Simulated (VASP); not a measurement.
# Ca3GeN (P4mm) in VASP: notebook

The runs below take Ca3GeN through single point, with PBEsol.

Program: VASP 6.6.1. These are calculated values, not measurements. Logs are shortened: lines on timing, memory, paths and dates and some standing lists are left out, and cuts for length are marked.

## Step 1: The cell of the first run

Symmetry: P4mm, No. 99, tetragonal system. Conventional cell: a = 4.757 Å, b = 4.757 Å, c = 4.757 Å, α = 90.00°, β = 90.00°, γ = 90.00°. Within 2.5 Å of Ca (site symmetry 4mm) lie 1 N at 1.88 Å. Within 3.2 Å of Ca (site symmetry 2mm) lie 2 N at 2.43 Å. Ge (site symmetry 4mm) has 12 Ca at 3.36 Å and 8 N at 3.85 to 4.43 Å within 4.5 Å. Within 2.5 Å of N (site symmetry 4mm) lie 5 Ca at 1.88 to 2.43 Å.

## Step 2: Single point, PBEsol (all N atoms moved -0.500 Å, as atom 5 along Cartesian [1 0 0])

Input file INCAR:

```
PREC     = Accurate       # precision mode
ENCUT    = 520            # plane-wave cutoff, eV
EDIFF    = 1E-6           # SCF threshold, eV
ISMEAR   = 0              # smearing method
SIGMA    = 0.15           # smearing width, eV
LREAL    = False          # projectors in reciprocal space
LASPH    = True           # aspherical terms in the spheres
NELM     = 80             # most SCF steps
ALGO     = Normal         # electronic algorithm
ISIF     = 2              # what is computed and relaxed
LWAVE    = False          # write WAVECAR
LCHARG   = True           # write CHGCAR
GGA      = PS             # functional
LELF     = True           # ELF
LVHAR    = True         
NBANDS   = 32             # bands
```

Input file KPOINTS:

```
regular mesh
0
Gamma
  10 10 10
```

Input file POSCAR:

```
Ca3GeN
1.0
    4.7573000000      0.0000000000      0.0000000000
    0.0000000000      4.7573000000      0.0000000000
    0.0000000000      0.0000000000      4.7573000000
Ca Ge N
3 1 1
Direct
    0.0000000000      0.5000000000      0.5000000000
    0.5000000000      0.0000000000      0.5000000000
    0.5000000000      0.5000000000      0.0000000000
    0.0000000000      0.0000000000      0.0000000000
    0.3948983667      0.5000000000      0.5000000000
```

Potentials or basis: VASP PAW PBE potentials, release 64 (Ca_sv, Ge_d, N).

Run with:

```console
cat potpaw_PBE.64/Ca_sv/POTCAR potpaw_PBE.64/Ge_d/POTCAR potpaw_PBE.64/N/POTCAR > POTCAR
mpirun -np 1 vasp_std > vasp.out
```

OUTCAR:

```text
PREC = Accurate
   ENCUT = 520
   EDIFF = 1E-6
   ISMEAR = 0
   LREAL = False
   LASPH = True
   NELM = 80
   ISIF = 2
   GGA = PS

 ion  position               nearest neighbor table
   1  0.000  0.500  0.500-   5 1.88
   2  0.500  0.000  0.500-   5 2.43   5 2.43
   3  0.500  0.500  0.000-   5 2.43   5 2.43
   4  0.000  0.000  0.000-
   5  0.395  0.500  0.500-   1 1.88   2 2.43   3 2.43   3 2.43   2 2.43

  LATTYP: Found a simple cubic cell.
 ALAT       =     4.7573000000

  Lattice vectors:

 A1 = (   4.7573000000,   0.0000000000,   0.0000000000)
 A2 = (   0.0000000000,   4.7573000000,   0.0000000000)
 A3 = (   0.0000000000,   0.0000000000,   4.7573000000)

Analysis of symmetry for initial positions (statically):
=====================================================================
 Subroutine PRICEL returns:
 Original cell was already a primitive cell.

 Routine SETGRP: Setting up the symmetry group for a
 simple cubic supercell.

 Subroutine GETGRP returns: Found  8 space group operations
 (whereof  8 operations were pure point group operations)
 out of a pool of 48 trial point group operations.

The static configuration has the point symmetry C_4v.

Analysis of symmetry for dynamics (positions and initial velocities):
=====================================================================
 Subroutine PRICEL returns:
 Original cell was already a primitive cell.

 Routine SETGRP: Setting up the symmetry group for a
 simple cubic supercell.

 Subroutine GETGRP returns: Found  8 space group operations
 (whereof  8 operations were pure point group operations)
 out of a pool of 48 trial point group operations.

The dynamic configuration has the point symmetry C_4v.

 Subroutine INISYM returns: Found  8 space group operations
 (whereof  8 operations are pure point group operations),
 and found     1 'primitive' translations

----------------------------------------------------------------------------------------

                                     Primitive cell

  volume of cell :     107.6668

  direct lattice vectors                    reciprocal lattice vectors
     4.757300000  0.000000000  0.000000000     0.210203267  0.000000000  0.000000000
     0.000000000  4.757300000  0.000000000     0.000000000  0.210203267  0.000000000
     0.000000000  0.000000000  4.757300000     0.000000000  0.000000000  0.210203267

  length of vectors
     4.757300000  4.757300000  4.757300000     0.210203267  0.210203267  0.210203267

  position of ions in fractional coordinates (direct lattice)
     0.000000000  0.500000000  0.500000000
     0.500000000  0.000000000  0.500000000
     0.500000000  0.500000000  0.000000000
     0.000000000  0.000000000  0.000000000
     0.394898367  0.500000000  0.500000000

  ion indices of the primitive-cell ions
   primitive index   ion index
                 1           1
                 2           2
                 3           3
                 4           4
                 5           5

----------------------------------------------------------------------------------------

 KPOINTS: regular mesh

Automatic generation of k-mesh.
 Grid dimensions read from file:
 generate k-points for:   10   10   10

 Generating k-lattice:

  Cartesian coordinates                     Fractional coordinates (reciprocal lattice)
     0.021020327  0.000000000  0.000000000     0.100000000  0.000000000  0.000000000
     0.000000000  0.021020327  0.000000000     0.000000000  0.100000000  0.000000000
     0.000000000  0.000000000  0.021020327     0.000000000  0.000000000  0.100000000

  Length of vectors
     0.021020327  0.021020327  0.021020327

  Shift w.r.t. Gamma in fractional coordinates (k-lattice)
     0.000000000  0.000000000  0.000000000

 Subroutine IBZKPT returns following result:
 ===========================================

 Found    126 irreducible k-points:

 Following reciprocal coordinates:
            Coordinates               Weight
  0.000000  0.000000  0.000000      1.000000
  0.100000  0.000000  0.000000      2.000000
  0.000000  0.100000  0.000000      4.000000
  0.200000  0.000000  0.000000      2.000000
  0.000000  0.200000  0.000000      4.000000
  0.300000  0.000000  0.000000      2.000000
[... 16 lines left out ...]
  0.500000  0.100000  0.000000      4.000000
  0.000000  0.500000  0.100000      4.000000
 [... further k-points ...]
   k-points           NKPTS =    126   k-points in BZ     NKDIM =    126   number of bands    NBANDS=     32
   number of dos      NEDOS =    301   number of ions     NIONS =      5
   total plane-waves  NPLWV =  46656
   dimension x,y,z NGX =    36 NGY =   36 NGZ =   36
   dimension x,y,z NGXF=    72 NGYF=   72 NGZF=   72
   ions per type =               3   1   1
   NGX,Y,Z   is equivalent  to a cutoff of  12.58, 12.58, 12.58 a.u.
   NGXF,Y,Z  is equivalent  to a cutoff of  25.16, 25.16, 25.16 a.u.
 SYSTEM =  unknown system
   PREC   = accura    normal or accurate (medium, high low for compatibility)
   ISTART =      0    job   : 0-new  1-cont  2-samecut
   ICHARG =      2    charge: 1-file 2-atom 10-const
   ISPIN  =      1    spin polarized calculation?
   LNONCOLLINEAR =      F non collinear calculations
   LSORBIT =      F    spin-orbit coupling
   LASPH  =      T    aspherical Exc in radial PAW
   ENCUT  =  520.0 eV  38.22 Ry    6.18 a.u.   8.85  8.85  8.85*2*pi/ulx,y,z
   NELM   =     80;   NELMIN=  2; NELMDL= -5     # of ELM steps
   EDIFF  = 0.1E-05   stopping-criterion for ELM
   LREAL  =      F    real-space projection
   EDIFFG = 0.1E-04   stopping-criterion for IOM
   NSW    =      0    number of steps for IOM
   IBRION =     -1    ionic relax: 0-MD 1-quasi-New 2-CG
   NFREE  =      0    steps in history (QN), initial steepest desc. (CG)
   ISIF   =      2    stress and relaxation
   ISYM   =      2    0-nonsym 1-usesym 2-fastsym
   POTIM  = 0.5000    time-step for ionic-motion
   TEBEG  =    0.0;   TEEND  =   0.0 temperature during run
   PSTRESS=    0.0 pullay stress
   NELECT =      49.0000    total number of electrons
   NUPDOWN=      -1.0000    fix difference up-down
   EMIN   =  10.00;   EMAX   =-10.00  energy-range for DOS
   EFERMI =   0.00;   METHOD = LEGACY
   ISMEAR =     0;   SIGMA  =   0.15  broadening in eV -4-tet -1-fermi 0-gaus
   EFERMI_NEDOS =   21; number of points for ismear=-14 and -15
   IALGO  =     38    algorithm
   IMIX   =      4    mixing-type and parameters
     AMIX     =   0.40;   BMIX     =  1.00
     AMIX_MAG =   1.60;   BMIX_MAG =  1.00
  volume/ion in A,a.u.               =      21.53       145.31
  Fermi-wavevector in a.u.,A,eV,Ry     =   1.259253  2.379643 21.575004  1.585718
  Thomas-Fermi vector in A             =   2.392822
   LORBIT       =      0    0 simple, 1 ext, 2 COOP (PROOUT), +10 PAW based schemes
   GGA     = PS    functional components
   LHFCALC =     F    Hartree Fock is set to
   AEXX    =    0.0000 exact exchange contribution
   IVDW    =     0    specifies the selected vdW correction
   LEPSILON=     F    determine dielectric tensor
   LRPA    =     F    only Hartree local field effects (RPA)
 non-spin polarized calculation
 Gauss-broadening in eV      SIGMA  =   0.15
  energy-cutoff  :      520.00
  volume of cell :      107.67
 maximum number of plane-waves:      2945
 NGX is ok and might be reduce to    36
   NGX = 17   NGY = 17   NGZ = 17

 number of electron      48.9999992 magnetization

 Free energy of the ion-electron system (eV)
  ---------------------------------------------------
  ext. energy  EPLUGINS =         0.00000000
  ---------------------------------------------------
  free energy    TOTEN  =       -22.87472648 eV

  energy without entropy =      -22.83221835  energy(sigma->0) =      -22.85347241

 E-fermi :   3.1756     XC(G=0):  -9.7862

 val. band max:        3.1743809054   @ k =   0.3000   0.2000   0.1000
 cond. band min:       3.1774877411   @ k =   0.1000   0.0000   0.5000
 fundamental gap:      0.0031068356
 Fermi energy:         3.1755938043

 k-point     1 :       0.0000    0.0000    0.0000
  band No.  band energies     occupation
      1     -36.6168      2.00000
      2     -36.5458      2.00000
      3     -35.5338      2.00000
      4     -19.9940      2.00000
      5     -19.9931      2.00000
      6     -19.9931      2.00000
[... 24 lines left out ...]
     31       6.1283      0.00000
     32       8.1979      0.00000

 k-point     2 :       0.1000    0.0000    0.0000
  band No.  band energies     occupation
      1     -36.6166      2.00000
      2     -36.5457      2.00000
      3     -35.5340      2.00000
      4     -19.9940      2.00000
      5     -19.9932      2.00000
      6     -19.9932      2.00000
[... 24 lines left out ...]
     31       6.2828      0.00000
     32       8.2467      0.00000

 k-point     3 :       0.0000    0.1000    0.0000
  band No.  band energies     occupation
      1     -36.6150      2.00000
      2     -36.5474      2.00000
      3     -35.5339      2.00000
      4     -19.9941      2.00000
      5     -19.9932      2.00000
      6     -19.9931      2.00000
[... 24 lines left out ...]
     31       6.3491      0.00000
     32       8.1150      0.00000

 k-point     4 :       0.2000    0.0000    0.0000
  band No.  band energies     occupation
      1     -36.6159      2.00000
      2     -36.5457      2.00000
      3     -35.5345      2.00000
      4     -19.9940      2.00000
      5     -19.9936      2.00000
      6     -19.9936      2.00000
[... 24 lines left out ...]
     31       6.7306      0.00000
     32       8.2605      0.00000

 k-point     5 :       0.0000    0.2000    0.0000
  band No.  band energies     occupation
      1     -36.6097      2.00000
      2     -36.5522      2.00000
      3     -35.5341      2.00000
      4     -19.9944      2.00000
      5     -19.9936      2.00000
      6     -19.9930      2.00000
[... 584 lines left out ...]
     31       7.2407      0.00000
     32       7.6997      0.00000

 k-point    22 :       0.1000    0.0000    0.4000
  band No.  band energies     occupation
      1     -36.5913      2.00000
      2     -36.5694      2.00000
      3     -35.5348      2.00000
      4     -19.9950      2.00000
      5     -19.9944      2.00000
      6     -19.9932      2.00000
[... 24 lines left out ...]
     31       7.3438      0.00000
     32       7.8064      0.00000

 k-point    23 :       0.5000    0.1000    0.0000
  band No.  band energies     occupation
      1     -36.6124      2.00000
      2     -36.5471      2.00000
      3     -35.5358      2.00000
      4     -19.9946      2.00000
      5     -19.9945      2.00000
      6     -19.9941      2.00000
[... 24 lines left out ...]
     31       7.5266      0.00000
     32       8.0605      0.00000

 k-point    24 :       0.0000    0.5000    0.1000
  band No.  band energies     occupation
      1     -36.5809      2.00000
      2     -36.5795      2.00000
      3     -35.5349      2.00000
      4     -19.9951      2.00000
      5     -19.9946      2.00000
      6     -19.9932      2.00000
[... 24 lines left out ...]
     31       7.0479      0.00000
     32       7.7695      0.00000

 [... further k-points ...]

------------------------ aborting loop because EDIFF is reached ----------------------------------------

  FORCE on cell =-STRESS in cart. coord.  units (eV):
  Direction    XX          YY          ZZ          XY          YZ          ZX
  --------------------------------------------------------------------------------------
  -------------------------------------------------------------------------------------
  Total        8.6719965     -0.8607371     -0.8607371      0.0000000      0.0000000     -0.0000000
  in kB      129.0470432    -12.8085363    -12.8085363      0.0000000      0.0000000     -0.0000000
  external PRESSURE =      34.4766569 kB  Pullay stress =       0.0000000 kB

 VOLUME and BASIS-vectors are now :
 -----------------------------------------------------------------------------
  energy-cutoff  :      520.00
  volume of cell :      107.67
      direct lattice vectors                 reciprocal lattice vectors
     4.757300000  0.000000000  0.000000000     0.210203267  0.000000000  0.000000000
     0.000000000  4.757300000  0.000000000     0.000000000  0.210203267  0.000000000
     0.000000000  0.000000000  4.757300000     0.000000000  0.000000000  0.210203267

 POSITION                                       TOTAL-FORCE (eV/Angst)
 -----------------------------------------------------------------------------------
      0.00000      2.37865      2.37865        -4.567133     -0.000000      0.000000
      2.37865      0.00000      2.37865        -0.515551     -0.000000      0.000000
      2.37865      2.37865      0.00000        -0.515551     -0.000000      0.000000
      0.00000      0.00000      0.00000        -0.268787     -0.000000      0.000000
      1.87865      2.37865      2.37865         5.867022      0.000000     -0.000000
 -----------------------------------------------------------------------------------
    total drift:                                0.000043      0.000000      0.000000

  FREE ENERGIE OF THE ION-ELECTRON SYSTEM (eV)
  ---------------------------------------------------
  free  energy   TOTEN  =       -22.8747264770 eV

  energy  without entropy=      -22.8322183526  energy(sigma->0) =      -22.85347241
```

Wall time 5.1 min (1 thread of Intel Xeon Platinum 8488C (Sapphire Rapids), shared host); peak memory 0.49 GiB.

Results:

```
Free energy            : -22.8747 eV
Pressure               : 3.4 GPa
Largest force          : 5.867 eV/Å
Band gap on the k mesh : zero (an odd number of electrons rules out a gap without spin polarisation)
```

Forces on the atoms (eV/Å):
```
Ca  -4.567  0.000  0.000
Ca  -0.516  0.000  0.000
Ca  -0.516  0.000  0.000
Ge  -0.269  0.000  0.000
N    5.867  0.000  0.000
```

Caveat: the cell differs from its parent crystal (all N atoms moved -0.500 Å, as atom 5 along Cartesian [1 0 0]); the stress differs along the axes, from -1 to 13 GPa; the PAW data sets were made with another functional, which shifts forces and pressure a little.

## Step 3: Single point, PBEsol (all N atoms moved +0.375 Å, as atom 5 along Cartesian [1 0 0])

Input file INCAR:

```
SYSTEM = Ca3GeN
ALGO = Normal ; EDIFF = 1E-7
ENCUT = 520 ; GGA = PS
ISIF = 2 ; ISMEAR = 0
LASPH = .True. ; LCHARG = .False.
LREAL = .False. ; LWAVE = .False.
NBANDS = 32 ; NELM = 80
PREC = Accurate ; SIGMA = 0.15
```

Input file KPOINTS:

```
k-points
0
Gamma
  10 10 10
  0 0 0
```

Changes to POSCAR since step 2:

```diff
@@ -12,2 +12,2 @@
     0.0000000000      0.0000000000      0.0000000000
-    0.3948983667      0.5000000000      0.5000000000
+    0.5788262250      0.5000000000      0.5000000000
```

Potentials or basis: VASP PAW PBE potentials, release 64 (Ca_sv, Ge_d, N).

Run with:

```console
cat potpaw_PBE.64/Ca_sv/POTCAR potpaw_PBE.64/Ge_d/POTCAR potpaw_PBE.64/N/POTCAR > POTCAR
mpirun -np 1 vasp_std > vasp.out
```

Wall time 4.9 min (1 thread of Intel Xeon Platinum 8488C (Sapphire Rapids), shared host); peak memory 0.5 GiB.

It converged, with:

```
Free energy            : -23.4379 eV
Pressure               : 1.8 GPa
Largest force          : 3.329 eV/Å
Band gap on the k mesh : zero (an odd number of electrons rules out a gap without spin polarisation)
```

Forces in eV/Å, atoms in the order of the input:
```
Ca   2.356  0.000  0.000
Ca   0.389  0.000  0.000
Ca   0.389  0.000  0.000
Ge   0.195  0.000  0.000
N   -3.329  0.000  0.000
```

Stress tensor (GPa, compression positive):
```
 6.94  0.00  0.00
 0.00 -0.81  0.00
 0.00  0.00 -0.81
```

Levels at points of the mesh, in eV from the Fermi level:
```
           k point  band 23  band 24  band 25  band 26  band 27  band 28
(0.00, 0.00, 0.00)     0.85     0.85     0.90     1.13     1.19     2.08
(0.50, 0.00, 0.00)    -1.14     0.11     0.11     2.37     2.58     3.20
(0.00, 0.50, 0.00)    -0.54     0.01     0.04     2.20     2.78     3.19
(0.50, 0.50, 0.00)    -0.84    -0.80    -0.14     3.02     3.32     3.37
(0.00, 0.50, 0.50)    -0.76    -0.64    -0.20     3.14     3.31     3.31
(0.50, 0.50, 0.50)    -0.74    -0.67    -0.67     2.58     2.87     2.87
```

Caveat: the cell differs from its parent crystal (all N atoms moved +0.375 Å, as atom 5 along Cartesian [1 0 0]); the stress differs along the axes, from -1 to 7 GPa; the PAW data sets were made with another functional, which shifts forces and pressure a little.

(Part 1 of 2 ends here.)
